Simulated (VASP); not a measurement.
# Nb2AlC (P6_3/mmc) in VASP: a series of runs

The runs below take Nb2AlC through single point, with PBEsol.

Program: VASP 6.6.1. These are calculated values, not measurements. Logs are shortened: lines on timing, memory, paths and dates and some standing lists are left out, and cuts for length are marked.

### 1 The cell of the first run

The structure is hexagonal, space group P6_3/mmc (No. 194). Conventional cell: a = 3.092 Å, b = 3.092 Å, c = 13.844 Å, α = 90.00°, β = 90.00°, γ = 120.00°. Within 3.9 Å of Al (site symmetry -6m2) lie 6 Nb at 2.86 Å and 6 Al at 3.09 Å and 6 C at 3.89 Å. Within 2.9 Å of Nb (site symmetry 3m) lie 3 C at 2.17 Å and 3 Al at 2.86 Å. C (site symmetry -3m) has 6 Nb at 2.17 Å within 2.9 Å.

### 2 Single point, PBEsol

The input, INCAR:

```
ALGO = Normal
EDIFF = 1E-6
ENCUT = 600
GGA = PS
GGA_COMPAT = F
ISIF = 2
ISMEAR = 0
LASPH = T
LCHARG = F
LREAL = F
LWAVE = F
NBANDS = 43
NELM = 120
PREC = Accurate
SIGMA = 0.1
```

The input, KPOINTS:

```
k-points
0
Gamma
  15 15 4
```

The input, POSCAR:

```
Nb2AlC
1.0
    3.0916414562      0.0000000000      0.0000000000
   -1.5458207281      2.6774400405      0.0000000000
    0.0000000000      0.0000000000     13.8435500324
Al Nb C
2 4 2
Direct
    0.3333333333      0.6666666667      0.7500000000
    0.6666666667      0.3333333333      0.2500000000
    0.3333333333      0.6666666667      0.0889801557
    0.6666666667      0.3333333333      0.5889801557
    0.6666666667      0.3333333333      0.9110198443
    0.3333333333      0.6666666667      0.4110198443
    0.0000000000      0.0000000000      0.0000000000
    0.0000000000      0.0000000000      0.5000000000
```

Potentials or basis: VASP PAW PBE potentials, release 64 (Al, Nb_sv, C).

Command:

```sh
$ cat potpaw_PBE.64/Al/POTCAR potpaw_PBE.64/Nb_sv/POTCAR potpaw_PBE.64/C/POTCAR > POTCAR
$ mpirun -np 1 vasp_std > vasp.out
```

OUTCAR:

```text
EDIFF = 1E-6
   ENCUT = 600
   GGA = PS
   ISIF = 2
   ISMEAR = 0
   LASPH = T
   LREAL = F
   NELM = 120
   PREC = Accurate

 ion  position               nearest neighbor table
   1  0.333  0.667  0.750-   4 2.86   5 2.86   4 2.86   5 2.86   4 2.86   5 2.86
   2  0.667  0.333  0.250-   3 2.86   6 2.86   3 2.86   6 2.86   3 2.86   6 2.86
   3  0.333  0.667  0.089-   7 2.17   7 2.17   7 2.17   2 2.86   2 2.86   2 2.86   5 3.04   5 3.04
                             5 3.04
   4  0.667  0.333  0.589-   8 2.17   8 2.17   8 2.17   1 2.86   1 2.86   1 2.86   6 3.04   6 3.04
                             6 3.04
   5  0.667  0.333  0.911-   7 2.17   7 2.17   7 2.17   1 2.86   1 2.86   1 2.86   3 3.04   3 3.04
                             3 3.04
   6  0.333  0.667  0.411-   8 2.17   8 2.17   8 2.17   2 2.86   2 2.86   2 2.86   4 3.04   4 3.04
                             4 3.04
   7  0.000  0.000  0.000-   3 2.17   5 2.17   5 2.17   3 2.17   5 2.17   3 2.17
   8  0.000  0.000  0.500-   4 2.17   6 2.17   4 2.17   6 2.17   4 2.17   6 2.17

  LATTYP: Found a hexagonal cell.
 ALAT       =     3.0916414562
 C/A-ratio  =     4.4777346366

  Lattice vectors:

 A1 = (   3.0916414562,   0.0000000000,   0.0000000000)
 A2 = (  -1.5458207281,   2.6774400405,   0.0000000000)
 A3 = (   0.0000000000,   0.0000000000,  13.8435500324)

Analysis of symmetry for initial positions (statically):
=====================================================================
 Subroutine PRICEL returns:
 Original cell was already a primitive cell.

 Routine SETGRP: Setting up the symmetry group for a
 hexagonal supercell.

 Subroutine GETGRP returns: Found 24 space group operations
 (whereof 12 operations were pure point group operations)
 out of a pool of 24 trial point group operations.

The static configuration has the point symmetry D_3d.
 The point group associated with its full space group is D_6h.

Analysis of symmetry for dynamics (positions and initial velocities):
=====================================================================
 Subroutine PRICEL returns:
 Original cell was already a primitive cell.

 Routine SETGRP: Setting up the symmetry group for a
 hexagonal supercell.

 Subroutine GETGRP returns: Found 24 space group operations
 (whereof 12 operations were pure point group operations)
 out of a pool of 24 trial point group operations.

The dynamic configuration has the point symmetry D_3d.
 The point group associated with its full space group is D_6h.

 Subroutine INISYM returns: Found 24 space group operations
 (whereof 12 operations are pure point group operations),
 and found     1 'primitive' translations

----------------------------------------------------------------------------------------

                                     Primitive cell

  volume of cell :     114.5925

  direct lattice vectors                    reciprocal lattice vectors
     3.091641456  0.000000000  0.000000000     0.323452772  0.186745545  0.000000000
    -1.545820728  2.677440041  0.000000000     0.000000000  0.373491090  0.000000000
     0.000000000  0.000000000 13.843550032     0.000000000  0.000000000  0.072235806

  length of vectors
     3.091641456  3.091641456 13.843550032     0.373491090  0.373491090  0.072235806

  position of ions in fractional coordinates (direct lattice)
     0.333333333  0.666666667  0.750000000
     0.666666667  0.333333333  0.250000000
     0.333333333  0.666666667  0.088980156
     0.666666667  0.333333333  0.588980156
     0.666666667  0.333333333  0.911019844
     0.333333333  0.666666667  0.411019844
     0.000000000  0.000000000  0.000000000
     0.000000000  0.000000000  0.500000000

  ion indices of the primitive-cell ions
   primitive index   ion index
                 1           1
                 2           2
                 3           3
                 4           4
                 5           5
                 6           6
                 7           7
                 8           8

----------------------------------------------------------------------------------------

 KPOINTS: k-points

Automatic generation of k-mesh.
 Grid dimensions read from file:
 generate k-points for:   15   15    4

 Generating k-lattice:

  Cartesian coordinates                     Fractional coordinates (reciprocal lattice)
     0.021563518  0.012449703  0.000000000     0.066666667  0.000000000  0.000000000
     0.000000000  0.024899406  0.000000000     0.000000000  0.066666667  0.000000000
     0.000000000  0.000000000  0.018058952     0.000000000  0.000000000  0.250000000

  Length of vectors
     0.024899406  0.024899406  0.018058952

  Shift w.r.t. Gamma in fractional coordinates (k-lattice)
     0.000000000  0.000000000  0.000000000

 Subroutine IBZKPT returns following result:
 ===========================================

 Found     81 irreducible k-points:

 Following reciprocal coordinates:
            Coordinates               Weight
  0.000000  0.000000  0.000000      1.000000
  0.066667 -0.000000  0.000000      6.000000
  0.133333 -0.000000  0.000000      6.000000
  0.200000  0.000000  0.000000      6.000000
  0.266667 -0.000000  0.000000      6.000000
  0.333333 -0.000000  0.000000      6.000000
[... 16 lines left out ...]
  0.333333  0.200000  0.000000     12.000000
  0.400000  0.200000  0.000000      6.000000
 [... further k-points ...]
   k-points           NKPTS =     81   k-points in BZ     NKDIM =     81   number of bands    NBANDS=     43
   number of dos      NEDOS =    301   number of ions     NIONS =      8
   total plane-waves  NPLWV =  87808
   dimension x,y,z NGX =    28 NGY =   28 NGZ =  112
   dimension x,y,z NGXF=    56 NGYF=   56 NGZF=  224
   ions per type =               2   4   2
   NGX,Y,Z   is equivalent  to a cutoff of  15.06, 15.06, 13.45 a.u.
   NGXF,Y,Z  is equivalent  to a cutoff of  30.11, 30.11, 26.90 a.u.
 SYSTEM =  unknown system
   PREC   = accura    normal or accurate (medium, high low for compatibility)
   ISTART =      0    job   : 0-new  1-cont  2-samecut
   ICHARG =      2    charge: 1-file 2-atom 10-const
   ISPIN  =      1    spin polarized calculation?
   LNONCOLLINEAR =      F non collinear calculations
   LSORBIT =      F    spin-orbit coupling
   LASPH  =      T    aspherical Exc in radial PAW
   ENCUT  =  600.0 eV  44.10 Ry    6.64 a.u.   6.17  6.17 27.65*2*pi/ulx,y,z
   NELM   =    120;   NELMIN=  2; NELMDL= -5     # of ELM steps
   EDIFF  = 0.1E-05   stopping-criterion for ELM
   LREAL  =      F    real-space projection
   EDIFFG = 0.1E-04   stopping-criterion for IOM
   NSW    =      0    number of steps for IOM
   IBRION =     -1    ionic relax: 0-MD 1-quasi-New 2-CG
   NFREE  =      0    steps in history (QN), initial steepest desc. (CG)
   ISIF   =      2    stress and relaxation
   ISYM   =      2    0-nonsym 1-usesym 2-fastsym
   POTIM  = 0.5000    time-step for ionic-motion
   TEBEG  =    0.0;   TEEND  =   0.0 temperature during run
   PSTRESS=    0.0 pullay stress
   NELECT =      66.0000    total number of electrons
   NUPDOWN=      -1.0000    fix difference up-down
   EMIN   =  10.00;   EMAX   =-10.00  energy-range for DOS
   EFERMI =   0.00;   METHOD = LEGACY
   ISMEAR =     0;   SIGMA  =   0.10  broadening in eV -4-tet -1-fermi 0-gaus
   EFERMI_NEDOS =   21; number of points for ismear=-14 and -15
   IALGO  =     38    algorithm
   IMIX   =      4    mixing-type and parameters
     AMIX     =   0.40;   BMIX     =  1.00
     AMIX_MAG =   1.60;   BMIX_MAG =  1.00
  volume/ion in A,a.u.               =      14.32        96.66
  Fermi-wavevector in a.u.,A,eV,Ry     =   1.362084  2.573966 25.242535  1.855274
  Thomas-Fermi vector in A             =   2.488605
   LORBIT       =      0    0 simple, 1 ext, 2 COOP (PROOUT), +10 PAW based schemes
   GGA     = PS    functional components
   LHFCALC =     F    Hartree Fock is set to
   AEXX    =    0.0000 exact exchange contribution
   IVDW    =     0    specifies the selected vdW correction
   LEPSILON=     F    determine dielectric tensor
   LRPA    =     F    only Hartree local field effects (RPA)
 non-spin polarized calculation
 Gauss-broadening in eV      SIGMA  =   0.10
  energy-cutoff  :      600.00
  volume of cell :      114.59
 maximum number of plane-waves:      3859
 NGX is ok and might be reduce to    28
   NGX = 13   NGY = 13   NGZ = 55

 number of electron      66.0000001 magnetization

 Free energy of the ion-electron system (eV)
  ---------------------------------------------------
  ext. energy  EPLUGINS =         0.00000000
  ---------------------------------------------------
  free energy    TOTEN  =       -75.98113617 eV

  energy without entropy =      -75.96023747  energy(sigma->0) =      -75.97068682

 E-fermi :  10.4640     XC(G=0): -12.0993

 val. band max:       10.4348231197   @ k =   0.0667   0.0667   0.0000
 cond. band min:      10.4665456328   @ k =   0.2667   0.1333   0.2500
 fundamental gap:      0.0317225131
 Fermi energy:        10.4640290420

 k-point     1 :       0.0000    0.0000    0.0000
  band No.  band energies     occupation
      1     -44.5178      2.00000
      2     -44.5177      2.00000
      3     -44.4292      2.00000
      4     -44.4290      2.00000
      5     -21.0383      2.00000
      6     -21.0307      2.00000
[... 35 lines left out ...]
     42      12.6493      0.00000
     43      13.5487      0.00000

 k-point     2 :       0.0667   -0.0000    0.0000
  band No.  band energies     occupation
      1     -44.5131      2.00000
      2     -44.5129      2.00000
      3     -44.4262      2.00000
      4     -44.4260      2.00000
      5     -21.0294      2.00000
      6     -21.0220      2.00000
[... 1004 lines left out ...]
 k-point    24 :       0.4000    0.2000    0.0000
  band No.  band energies     occupation
      1     -44.3839      2.00000
      2     -44.3838      2.00000
      3     -44.3658      2.00000
      4     -44.3657      2.00000
      5     -21.0082      2.00000
      6     -21.0070      2.00000
[... 35 lines left out ...]
     42      13.9943      0.00000
     43      14.5376      0.00000

 [... further k-points ...]

------------------------ aborting loop because EDIFF is reached ----------------------------------------

  FORCE on cell =-STRESS in cart. coord.  units (eV):
  Direction    XX          YY          ZZ          XY          YZ          ZX
  --------------------------------------------------------------------------------------
  -------------------------------------------------------------------------------------
  Total       -0.2008606     -0.2008606     -0.1618497      0.0000000     -0.0000000      0.0000000
  in kB       -2.8083356     -2.8083356     -2.2629034      0.0000000     -0.0000000      0.0000000
  external PRESSURE =      -2.6265249 kB  Pullay stress =       0.0000000 kB

 VOLUME and BASIS-vectors are now :
 -----------------------------------------------------------------------------
  energy-cutoff  :      600.00
  volume of cell :      114.59
      direct lattice vectors                 reciprocal lattice vectors
     3.091641456  0.000000000  0.000000000     0.323452772  0.186745545  0.000000000
    -1.545820728  2.677440041  0.000000000     0.000000000  0.373491090  0.000000000
     0.000000000  0.000000000 13.843550032     0.000000000  0.000000000  0.072235806

 POSITION                                       TOTAL-FORCE (eV/Angst)
 -----------------------------------------------------------------------------------
     -0.00000      1.78496     10.38266        -0.000000     -0.000000      0.000000
      1.54582      0.89248      3.46089        -0.000000     -0.000000      0.000000
     -0.00000      1.78496      1.23180         0.000000      0.000000     -0.016405
      1.54582      0.89248      8.15358        -0.000000     -0.000000     -0.016405
      1.54582      0.89248     12.61175        -0.000000     -0.000000      0.016405
     -0.00000      1.78496      5.68997         0.000000      0.000000      0.016405
      0.00000      0.00000      0.00000        -0.000000     -0.000000      0.000000
      0.00000      0.00000      6.92178        -0.000000     -0.000000      0.000000
 -----------------------------------------------------------------------------------
    total drift:                                0.000000     -0.000000      0.000000

  FREE ENERGIE OF THE ION-ELECTRON SYSTEM (eV)
  ---------------------------------------------------
  free  energy   TOTEN  =       -75.9811361652 eV

  energy  without entropy=      -75.9602374727  energy(sigma->0) =      -75.97068682
```

Run time: 18 min. Hardware: 1 thread of Intel Xeon 8259CL, shared host; peak memory 0.56 GiB.

What came out:

```yaml
Free_energy: -75.9811 eV
Pressure: -0.3 GPa
Largest_force: 0.016 eV/Å
Band_gap_on_the_k_mesh: zero (bands 33 and 34 overlap by 2.44 eV)
```

Forces on the atoms (eV/Å):
```
Al   0.000  0.000  0.000
Al   0.000  0.000  0.000
Nb   0.000  0.000 -0.016
Nb   0.000  0.000 -0.016
Nb   0.000  0.000  0.016
Nb   0.000  0.000  0.016
C    0.000  0.000  0.000
C    0.000  0.000  0.000
```

Caveat: the PAW data sets were made with another functional, which shifts forces and pressure a little.

[end of part 1 of 2]
